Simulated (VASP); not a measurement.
# KZrO3 (Pm-3m) in VASP: relaxation of volume and atoms at fixed shape with PBEsol

Aim: the relaxation of volume and atoms at fixed shape of KZrO3 with PBEsol.

All numbers are computed with VASP 6.6.1; they aren't measurements. Logs are shortened: lines on timing, memory, paths and dates and some standing lists are left out, and cuts for length are marked.

**1. The cell of the first run**

It takes space group Pm-3m (No. 221, cubic). Conventional cell: a = 4.238 Å, b = 4.238 Å, c = 4.238 Å, α = 90.00°, β = 90.00°, γ = 90.00°. Within 3.9 Å of K (site symmetry m-3m) lie 12 O at 3.00 Å and 8 Zr at 3.67 Å. Within 2.8 Å of Zr (site symmetry m-3m) lie 6 O at 2.12 Å. Within 2.8 Å of O (site symmetry 4/mmm) lie 2 Zr at 2.12 Å.

**2. Relaxation of volume and atoms at fixed shape, PBEsol**

Contents of INCAR:

```
SYSTEM = KZrO3
ALGO     = Normal         ! electronic algorithm
EDIFF    = 1E-7           ! SCF threshold, eV
EDIFFG   = -0.01          ! ionic threshold
ENCUT    = 600            ! plane-wave cutoff, eV
GGA      = PS             ! functional
GGA_COMPAT= .False.      
IBRION   = 2              ! ionic algorithm
ISIF     = 8              ! what is computed and relaxed
ISMEAR   = -1             ! smearing method
LASPH    = .True.         ! aspherical terms in the spheres
LCHARG   = .False.        ! write CHGCAR
LREAL    = .False.        ! projectors in reciprocal space
LWAVE    = .False.        ! write WAVECAR
NELM     = 120            ! most SCF steps
NELMIN   = 4            
NSW      = 60             ! ionic steps
PREC     = Accurate       ! precision mode
SIGMA    = 0.1            ! smearing width, eV
```

Contents of KPOINTS:

```
k-points
0
Gamma
  5 5 5
  0 0 0
```

Contents of POSCAR:

```
KZrO3
1.0
    4.2382850000      0.0000000000      0.0000000000
    0.0000000000      4.2382850000      0.0000000000
    0.0000000000      0.0000000000      4.2382850000
K Zr O
1 1 3
Direct
    0.0000000000      0.0000000000      0.0000000000
    0.5000000000      0.5000000000      0.5000000000
    0.5000000000      0.5000000000      0.0000000000
    0.5000000000      0.0000000000      0.5000000000
    0.0000000000      0.5000000000      0.5000000000
```

Potentials or basis: VASP PAW PBE potentials, release 64 (K_sv, Zr_sv, O).

Started as:

```
cat potpaw_PBE.64/K_sv/POTCAR potpaw_PBE.64/Zr_sv/POTCAR potpaw_PBE.64/O/POTCAR > POTCAR
mpirun -np 1 vasp_std > vasp.out
```

OUTCAR:

```text
SYSTEM = KZrO3
   EDIFF = 1E-7
   EDIFFG = -0.01
   ENCUT = 600
   GGA = PS
   IBRION = 2
   ISIF = 8
   ISMEAR = -1
   LASPH = .True.
   LREAL = .False.
   NELM = 120
   NELMIN = 4
   NSW = 60
   PREC = Accurate

 ion  position               nearest neighbor table
   1  0.000  0.000  0.000-   2 3.67   2 3.67   2 3.67   2 3.67   2 3.67   2 3.67   2 3.67   2 3.67

   2  0.500  0.500  0.500-   3 2.12   4 2.12   5 2.12   3 2.12   4 2.12   5 2.12   1 3.67   1 3.67
                             1 3.67   1 3.67   1 3.67   1 3.67   1 3.67   1 3.67
   3  0.500  0.500  0.000-   2 2.12   2 2.12
   4  0.500  0.000  0.500-   2 2.12   2 2.12
   5  0.000  0.500  0.500-   2 2.12   2 2.12

  LATTYP: Found a simple cubic cell.
 ALAT       =     4.2382850000

  Lattice vectors:

 A1 = (   4.2382850000,   0.0000000000,   0.0000000000)
 A2 = (   0.0000000000,   4.2382850000,   0.0000000000)
 A3 = (   0.0000000000,   0.0000000000,   4.2382850000)

Analysis of symmetry for initial positions (statically):
=====================================================================
 Subroutine PRICEL returns:
 Original cell was already a primitive cell.

 Routine SETGRP: Setting up the symmetry group for a
 simple cubic supercell.

 Subroutine GETGRP returns: Found 48 space group operations
 (whereof 48 operations were pure point group operations)
 out of a pool of 48 trial point group operations.

The static configuration has the point symmetry O_h .

Analysis of symmetry for dynamics (positions and initial velocities):
=====================================================================
 Subroutine PRICEL returns:
 Original cell was already a primitive cell.

 Routine SETGRP: Setting up the symmetry group for a
 simple cubic supercell.

 Subroutine GETGRP returns: Found 48 space group operations
 (whereof 48 operations were pure point group operations)
 out of a pool of 48 trial point group operations.

The dynamic configuration has the point symmetry O_h .

 Subroutine INISYM returns: Found 48 space group operations
 (whereof 48 operations are pure point group operations),
 and found     1 'primitive' translations

----------------------------------------------------------------------------------------

                                     Primitive cell

  volume of cell :      76.1326

  direct lattice vectors                    reciprocal lattice vectors
     4.238285000  0.000000000  0.000000000     0.235944492  0.000000000  0.000000000
     0.000000000  4.238285000  0.000000000     0.000000000  0.235944492  0.000000000
     0.000000000  0.000000000  4.238285000     0.000000000  0.000000000  0.235944492

  length of vectors
     4.238285000  4.238285000  4.238285000     0.235944492  0.235944492  0.235944492

  position of ions in fractional coordinates (direct lattice)
     0.000000000  0.000000000  0.000000000
     0.500000000  0.500000000  0.500000000
     0.500000000  0.500000000  0.000000000
     0.500000000  0.000000000  0.500000000
     0.000000000  0.500000000  0.500000000

  ion indices of the primitive-cell ions
   primitive index   ion index
                 1           1
                 2           2
                 3           3
                 4           4
                 5           5

----------------------------------------------------------------------------------------

 KPOINTS: k-points

Automatic generation of k-mesh.
 Grid dimensions read from file:
 generate k-points for:    5    5    5

 Generating k-lattice:

  Cartesian coordinates                     Fractional coordinates (reciprocal lattice)
     0.047188898  0.000000000  0.000000000     0.200000000  0.000000000  0.000000000
     0.000000000  0.047188898  0.000000000     0.000000000  0.200000000  0.000000000
     0.000000000  0.000000000  0.047188898     0.000000000  0.000000000  0.200000000

  Length of vectors
     0.047188898  0.047188898  0.047188898

  Shift w.r.t. Gamma in fractional coordinates (k-lattice)
     0.000000000  0.000000000  0.000000000

 Subroutine IBZKPT returns following result:
 ===========================================

 Found     10 irreducible k-points:

 Following reciprocal coordinates:
            Coordinates               Weight
  0.000000  0.000000  0.000000      1.000000
  0.200000  0.000000  0.000000      6.000000
  0.400000  0.000000  0.000000      6.000000
  0.200000  0.200000  0.000000     12.000000
  0.400000  0.200000  0.000000     24.000000
  0.400000  0.400000  0.000000     12.000000
  0.200000  0.200000  0.200000      8.000000
  0.400000  0.200000  0.200000     24.000000
  0.400000  0.400000  0.200000     24.000000
  0.400000  0.400000  0.400000      8.000000
   k-points           NKPTS =     10   k-points in BZ     NKDIM =     10   number of bands    NBANDS=     23
   number of dos      NEDOS =    301   number of ions     NIONS =      5
   total plane-waves  NPLWV =  46656
   dimension x,y,z NGX =    36 NGY =   36 NGZ =   36
   dimension x,y,z NGXF=    72 NGYF=   72 NGZF=   72
   ions per type =               1   1   3
   NGX,Y,Z   is equivalent  to a cutoff of  14.12, 14.12, 14.12 a.u.
   NGXF,Y,Z  is equivalent  to a cutoff of  28.24, 28.24, 28.24 a.u.
 SYSTEM =  KZrO3
   PREC   = accura    normal or accurate (medium, high low for compatibility)
   ISTART =      0    job   : 0-new  1-cont  2-samecut
   ICHARG =      2    charge: 1-file 2-atom 10-const
   ISPIN  =      1    spin polarized calculation?
   LNONCOLLINEAR =      F non collinear calculations
   LSORBIT =      F    spin-orbit coupling
   LASPH  =      T    aspherical Exc in radial PAW
   ENCUT  =  600.0 eV  44.10 Ry    6.64 a.u.   8.46  8.46  8.46*2*pi/ulx,y,z
   NELM   =    120;   NELMIN=  4; NELMDL= -5     # of ELM steps
   EDIFF  = 0.1E-06   stopping-criterion for ELM
   LREAL  =      F    real-space projection
   EDIFFG = -.1E-01   stopping-criterion for IOM
   NSW    =     60    number of steps for IOM
   IBRION =      2    ionic relax: 0-MD 1-quasi-New 2-CG
   NFREE  =      1    steps in history (QN), initial steepest desc. (CG)
   ISIF   =      8    stress and relaxation
   ISYM   =      2    0-nonsym 1-usesym 2-fastsym
   POTIM  = 0.5000    time-step for ionic-motion
   TEBEG  =    0.0;   TEEND  =   0.0 temperature during run
   PSTRESS=    0.0 pullay stress
   NELECT =      39.0000    total number of electrons
   NUPDOWN=      -1.0000    fix difference up-down
   EMIN   =  10.00;   EMAX   =-10.00  energy-range for DOS
   EFERMI =   0.00;   METHOD = LEGACY
   ISMEAR =    -1;   SIGMA  =   0.10  broadening in eV -4-tet -1-fermi 0-gaus
   EFERMI_NEDOS =   21; number of points for ismear=-14 and -15
   IALGO  =     38    algorithm
   IMIX   =      4    mixing-type and parameters
     AMIX     =   0.40;   BMIX     =  1.00
     AMIX_MAG =   1.60;   BMIX_MAG =  1.00
  volume/ion in A,a.u.               =      15.23       102.75
  Fermi-wavevector in a.u.,A,eV,Ry     =   1.309904  2.475360 23.345544  1.715849
  Thomas-Fermi vector in A             =   2.440471
   LORBIT       =      0    0 simple, 1 ext, 2 COOP (PROOUT), +10 PAW based schemes
   GGA     = PS    functional components
   LHFCALC =     F    Hartree Fock is set to
   AEXX    =    0.0000 exact exchange contribution
   IVDW    =     0    specifies the selected vdW correction
   LEPSILON=     F    determine dielectric tensor
   LRPA    =     F    only Hartree local field effects (RPA)
 conjugate gradient relaxation of ions
 non-spin polarized calculation
  energy-cutoff  :      600.00
  volume of cell :       76.13
 maximum number of plane-waves:      2558
 NGX is ok and might be reduce to    36
   NGX = 17   NGY = 17   NGZ = 17

--------------------------------------- Ionic step        1  -------------------------------------------

 number of electron      39.0000021 magnetization

 Free energy of the ion-electron system (eV)
  ---------------------------------------------------
  ext. energy  EPLUGINS =         0.00000000
  ---------------------------------------------------
  free energy    TOTEN  =       -38.17525302 eV

  energy without entropy =      -38.06142047  energy(sigma->0) =      -38.11833674

------------------------ aborting loop because EDIFF is reached ----------------------------------------

  FORCE on cell =-STRESS in cart. coord.  units (eV):
  Direction    XX          YY          ZZ          XY          YZ          ZX
  --------------------------------------------------------------------------------------
  -------------------------------------------------------------------------------------
  Total       -2.8844835     -2.8844835     -2.8844835     -0.0000000      0.0000000      0.0000000
  in kB      -60.7027222    -60.7027222    -60.7027222     -0.0000000      0.0000000      0.0000000
  external PRESSURE =     -60.7027222 kB  Pullay stress =       0.0000000 kB
[... 63 lines left out ...]
  energy  without entropy=      -38.0996186560  energy(sigma->0) =      -38.15498822

--------------------------------------- Ionic step        3  -------------------------------------------

 number of electron      39.0000000 magnetization

 Free energy of the ion-electron system (eV)
  ---------------------------------------------------
  ext. energy  EPLUGINS =         0.00000000
  ---------------------------------------------------
  free energy    TOTEN  =       -38.24837344 eV

  energy without entropy =      -38.13761469  energy(sigma->0) =      -38.19299407

 E-fermi :   1.7254     XC(G=0): -10.3651

 val. band max:        1.6301653031   @ k =   0.0000   0.0000   0.0000
 cond. band min:       1.8687594146   @ k =   0.4000   0.4000   0.4000
 fundamental gap:      0.2385941115
 Fermi energy:         1.7254499147

 k-point     1 :       0.0000    0.0000    0.0000
  band No.  band energies     occupation
      1     -44.8011      2.00000
      2     -25.2537      2.00000
      3     -23.0068      2.00000
      4     -23.0068      2.00000
      5     -23.0068      2.00000
      6     -14.4362      2.00000
[... 281 lines left out ...]
  FREE ENERGIE OF THE ION-ELECTRON SYSTEM (eV)
  ---------------------------------------------------
  free  energy   TOTEN  =       -38.2483734404 eV

  energy  without entropy=      -38.1376146946  energy(sigma->0) =      -38.19299407

 reached required accuracy - stopping structural energy minimisation
```

It took 56 s on 1 thread of Intel Xeon (Emerald Rapids), shared host; peak memory 0.23 GiB.

Results:

```
Free energy                           : -38.2484 eV
Relaxed volume                        : 14.49 Å³/atom
Relaxed cell                          : a = 4.169 Å, b = 4.169 Å, c = 4.169 Å, α = 90.00°, β = 90.00°, γ = 90.00°
Space group after relaxing (to 0.1 Å) : Pm-3m (No. 221)
Energy gained by relaxing             : 14.6 meV/atom
Ionic steps                           : 3
Pressure after relaxing               : 0.0 GPa
Band gap on the k mesh                : zero (an odd number of electrons rules out a gap without spin polarisation)
```

Step by step:
```tsv
step	energy change (eV)	largest force (eV/Å)	pressure (GPa)	volume (Å³)
1	0.0000	0.0000	-6.07	76.13
2	-0.0351	0.0000	5.05	69.95
3	-0.0731	0.0000	-0.02	72.45
```

Final structure:
```
K Zr O
1.0
     4.16872    0.00000    0.00000
     0.00000    4.16872    0.00000
     0.00000    0.00000    4.16872
K Zr O
1 1 3
Cartesian
  0.0000 0.0000 0.0000
  2.0844 2.0844 2.0844
  2.0844 2.0844 0.0000
  2.0844 0.0000 2.0844
  0.0000 2.0844 2.0844
```

Levels at points of the mesh, in eV from the Fermi level:
```
           k point  band 18  band 19  band 20  band 21  band 22  band 23
(0.00, 0.00, 0.00)    -0.10    -0.10    -0.10     4.04     4.04     4.04
```

Caveat: the PAW data sets were made with another functional, which shifts forces and pressure a little; an odd number of electrons without spin polarisation forces a metal; a magnetic or distorted state may lie lower.

The gap in the log of VASP goes by the Fermi energy; the results here count the filled bands.